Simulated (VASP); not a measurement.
# SnClF (P4/nmm) in VASP: further runs, part 2 of 2

VASP 6.6.1.

## 3. Single point, PBEsol (strain +0.0100 x Voigt [0, 0, 1, 0, 0, 0])

File INCAR:

```
PREC = Accurate
ENCUT = 520
EDIFF = 1E-6
ISMEAR = 0
SIGMA = 0.05
LREAL = F
LASPH = T
NELM = 100
ALGO = Normal
ISIF = 2
LWAVE = F
LCHARG = F
GGA = PS
NBANDS = 37
```

File KPOINTS:

```
regular mesh
0
Gamma
  8 8 4
```

File POSCAR:

```
SnClF
1.0
    3.9712586655      0.0000000000      0.0000000000
    0.0000000000      3.9712586655      0.0000000000
    0.0000000000      0.0000000000      7.3144218037
Sn Cl F
2 2 2
Direct
    0.0000000000      0.5000000000      0.7959391445
    0.5000000000      0.0000000000      0.2040608555
    0.5000000000      0.0000000000      0.6512405411
    0.0000000000      0.5000000000      0.3487594589
    0.5000000000      0.5000000000      0.0000000000
    0.0000000000      0.0000000000      0.0000000000
```

Potentials or basis: VASP PAW PBE potentials, release 64 (Sn_d, Cl, F).

Started as:

```
> cat potpaw_PBE.64/Sn_d/POTCAR potpaw_PBE.64/Cl/POTCAR potpaw_PBE.64/F/POTCAR > POTCAR
> mpirun -np 1 vasp_std > vasp.out
```

It took 97 s on 1 thread of AMD EPYC 9R45 (Zen 5), shared host; peak memory 0.27 GiB.

Results (log left out):

```
Free energy            : -26.1589 eV
Pressure               : -0.7 GPa
Largest force          : 0.055 eV/Å
Band gap on the k mesh : 2.31 eV (least direct gap 2.74 eV)
```

Forces on the atoms (eV/Å):
```
Sn   0.000  0.000  0.055
Sn   0.000  0.000 -0.055
Cl   0.000  0.000  0.009
Cl   0.000  0.000 -0.009
F    0.000  0.000  0.000
F    0.000  0.000  0.000
```

Stress tensor (GPa, compression positive):
```
-0.60  0.00  0.00
 0.00 -0.60  0.00
 0.00  0.00 -0.89
```

Levels at points of the mesh, in eV from the valence-band top:
```tsv
k point	band 26	band 27	band 28	band 29	band 30	band 31
(0.00, 0.00, 0.00)	-1.91	-1.91	-0.59	3.27	4.31	5.59
(0.50, 0.00, 0.00)	-1.80	-0.04	-0.04	3.45	3.45	4.64
(0.50, 0.50, 0.00)	-2.20	-1.09	-1.09	4.05	4.05	5.12
(0.00, 0.00, 0.50)	-1.72	-1.55	-0.43	2.31	4.08	5.84
(0.50, 0.00, 0.50)	-1.67	-0.09	-0.09	3.26	3.26	4.68
(0.50, 0.50, 0.50)	-2.72	-1.74	-1.74	4.28	4.28	5.04
```

Caveat: the cell differs from its parent crystal (strain +0.0100 x Voigt [0, 0, 1, 0, 0, 0]); the PAW data sets were made with another functional, which shifts forces and pressure a little; spin-orbit coupling is left out, which moves the levels of the heavy elements.

## 4. Single point, PBEsol (strain +0.0300 x Voigt [0, 0, 1, 0, 0, 0])

File INCAR:

```
SYSTEM = SnClF
PREC = Accurate ; ENCUT = 520
EDIFF = 1E-6 ; ISMEAR = 0
SIGMA = 0.05 ; LREAL = .FALSE.
LASPH = .TRUE. ; NELM = 100
ALGO = Normal ; ISIF = 2
LWAVE = .FALSE. ; LCHARG = .FALSE.
GGA = PS ; NBANDS = 37
```

File KPOINTS:

```
Automatic mesh
0
G
  8 8 4
  0 0 0
```

POSCAR: that of step 3 with these lines changed.

```diff
@@ -4,3 +4,3 @@
     0.0000000000      3.9712586655      0.0000000000
-    0.0000000000      0.0000000000      7.3144218037
+    0.0000000000      0.0000000000      7.4592618394
 Sn Cl F
```

Started as:

```
> cat potpaw_PBE.64/Sn_d/POTCAR potpaw_PBE.64/Cl/POTCAR potpaw_PBE.64/F/POTCAR > POTCAR
> mpirun -np 1 vasp_std > vasp.out
```

Run time: 1.7 min. Hardware: 1 thread of AMD EPYC 9R45 (Zen 5), shared host; peak memory 0.27 GiB.

It converged, with:

```
Free energy            : -26.1383 eV
Pressure               : -1.8 GPa
Largest force          : 0.213 eV/Å
Band gap on the k mesh : 2.34 eV (least direct gap 2.78 eV)
```

Forces in eV/Å, atoms in the order of the input:
```
Sn   0.000  0.000  0.213
Sn   0.000  0.000 -0.213
Cl   0.000  0.000  0.043
Cl   0.000  0.000 -0.043
F    0.000  0.000  0.000
F    0.000  0.000  0.000
```

Stress tensor (GPa, compression positive):
```
-1.51  0.00  0.00
 0.00 -1.51  0.00
 0.00  0.00 -2.34
```

Levels at points of the mesh, in eV from the valence-band top:
| k point | band 25 | band 26 | band 27 | band 28 | band 29 | band 30 | band 31 | band 32 |
| --- | --- | --- | --- | --- | --- | --- | --- | --- |
| (0.00, 0.00, 0.00) | -2.30 | -1.87 | -1.87 | -0.56 | 3.20 | 4.25 | 5.56 | 5.56 |
| (0.50, 0.00, 0.00) | -1.75 | -1.75 | -0.05 | -0.05 | 3.41 | 3.41 | 4.65 | 4.65 |
| (0.50, 0.50, 0.00) | -2.20 | -2.20 | -1.14 | -1.14 | 3.97 | 3.97 | 5.01 | 5.01 |
| (0.00, 0.00, 0.50) | -1.69 | -1.69 | -1.62 | -0.44 | 2.34 | 4.09 | 5.77 | 5.77 |
| (0.50, 0.00, 0.50) | -1.66 | -1.66 | -0.10 | -0.10 | 3.24 | 3.24 | 4.69 | 4.69 |
| (0.50, 0.50, 0.50) | -2.68 | -2.68 | -1.74 | -1.74 | 4.22 | 4.22 | 4.97 | 4.97 |

Caveat: the cell differs from its parent crystal (strain +0.0300 x Voigt [0, 0, 1, 0, 0, 0]); the PAW data sets were made with another functional, which shifts forces and pressure a little; spin-orbit coupling is left out, which moves the levels of the heavy elements. A k mesh can miss the band edges.

## 5. Single point, PBEsol (strain +0.0400 x Voigt [0, 0, 1, 0, 0, 0])

INCAR: that of step 4 with these lines changed.

```diff
@@ -4,3 +4,3 @@
 SIGMA = 0.05 ; LREAL = .FALSE.
-LASPH = .TRUE. ; NELM = 100
+LASPH = .TRUE. ; NELM = 60
 ALGO = Normal ; ISIF = 2
```

File KPOINTS:

```
regular mesh
0
G
  8 8 4
  0 0 0
```

POSCAR: that of step 4 with these lines changed.

```diff
@@ -4,3 +4,3 @@
     0.0000000000      3.9712586655      0.0000000000
-    0.0000000000      0.0000000000      7.4592618394
+    0.0000000000      0.0000000000      7.5316818572
 Sn Cl F
```

Potentials or basis: VASP PAW PBE potentials, release 64 (Sn_d, Cl, F).

Started as:

```
> cat potpaw_PBE.64/Sn_d/POTCAR potpaw_PBE.64/Cl/POTCAR potpaw_PBE.64/F/POTCAR > POTCAR
> mpirun -np 1 vasp_std > vasp.out
```

OUTCAR:

```text
SYSTEM = SnClF
   PREC = Accurate
   ENCUT = 520
   EDIFF = 1E-6
   ISMEAR = 0
   LREAL = .FALSE.
   LASPH = .TRUE.
   NELM = 60
   ISIF = 2
   GGA = PS

 ion  position               nearest neighbor table
   1  0.000  0.500  0.796-   5 2.51   6 2.51   6 2.51   5 2.51   3 3.01   3 3.01   3 3.01   3 3.01

   2  0.500  0.000  0.204-   5 2.51   6 2.51   5 2.51   6 2.51   4 3.01   4 3.01   4 3.01   4 3.01

   3  0.500  0.000  0.651-   1 3.01   1 3.01   1 3.01   1 3.01
   4  0.000  0.500  0.349-   2 3.01   2 3.01   2 3.01   2 3.01
[... 1172 lines left out ...]
  -------------------------------------------------------------------------------------
  Total       -1.4197757     -1.4197757     -2.2325277      0.0000000      0.0000000      0.0000000
  in kB      -19.1505832    -19.1505832    -30.1133530      0.0000000      0.0000000      0.0000000
  external PRESSURE =     -22.8048398 kB  Pullay stress =       0.0000000 kB

 VOLUME and BASIS-vectors are now :
 -----------------------------------------------------------------------------
  energy-cutoff  :      520.00
  volume of cell :      118.78
      direct lattice vectors                 reciprocal lattice vectors
     3.971258666  0.000000000  0.000000000     0.251809334  0.000000000  0.000000000
     0.000000000  3.971258666  0.000000000     0.000000000  0.251809334  0.000000000
     0.000000000  0.000000000  7.531681857     0.000000000  0.000000000  0.132772470

 POSITION                                       TOTAL-FORCE (eV/Angst)
 -----------------------------------------------------------------------------------
      0.00000      1.98563      5.99476        -0.000000      0.000000      0.292711
      1.98563      0.00000      1.53692         0.000000      0.000000     -0.292711
      1.98563      0.00000      4.90494         0.000000     -0.000000      0.062088
      0.00000      1.98563      2.62675         0.000000      0.000000     -0.062088
      1.98563      1.98563      0.00000        -0.000000      0.000000      0.000000
      0.00000      0.00000      0.00000         0.000000     -0.000000      0.000000
 -----------------------------------------------------------------------------------
    total drift:                                0.000000      0.000000      0.000000

  FREE ENERGIE OF THE ION-ELECTRON SYSTEM (eV)
  ---------------------------------------------------
  free  energy   TOTEN  =       -26.1206032302 eV

  energy  without entropy=      -26.1206032302  energy(sigma->0) =      -26.12060323
```

Run time: 97 s. Hardware: 1 thread of AMD EPYC 9R45 (Zen 5), shared host; peak memory 0.28 GiB.

What came out:

```yaml
Free_energy: -26.1206 eV
Pressure: -2.3 GPa
Largest_force: 0.293 eV/Å
Band_gap_on_the_k_mesh: 2.36 eV (least direct gap 2.80 eV)
```

Forces in eV/Å, atoms in the order of the input:
```
Sn   0.000  0.000  0.293
Sn   0.000  0.000 -0.293
Cl   0.000  0.000  0.062
Cl   0.000  0.000 -0.062
F    0.000  0.000  0.000
F    0.000  0.000  0.000
```

Caveat: the cell differs from its parent crystal (strain +0.0400 x Voigt [0, 0, 1, 0, 0, 0]); the PAW data sets were made with another functional, which shifts forces and pressure a little; spin-orbit coupling is left out, which moves the levels of the heavy elements. A k mesh can miss the band edges.

## 6. Summary

| cell | gap on the mesh (eV) | pressure (GPa) | largest force (eV/Å) |
| --- | --- | --- | --- |
| a = 3.971, b = 3.971, c = 6.952 Å, 6 atoms | 2.23 | 2.7 | 0.31 |
| a = 3.971, b = 3.971, c = 7.314 Å, 6 atoms | 2.31 | -0.7 | 0.06 |
| a = 3.971, b = 3.971, c = 7.459 Å, 6 atoms | 2.34 | -1.8 | 0.21 |
| a = 3.971, b = 3.971, c = 7.532 Å, 6 atoms | 2.36 | -2.3 | 0.29 |

Alike in all rows: task single point; level PBEsol; potentials or basis VASP PAW PBE potentials, release 64 (Sn_d, Cl, F); no spin polarisation; k mesh 8 × 8 × 4; cutoff (eV) 520; smearing gaussian 0.05 eV.

Caveats: the PAW data sets were made with another functional, which shifts forces and pressure a little; spin-orbit coupling is left out, which moves the levels of the heavy elements.

Total energies depend on the potentials used, so only differences within one code and one set of settings carry meaning.
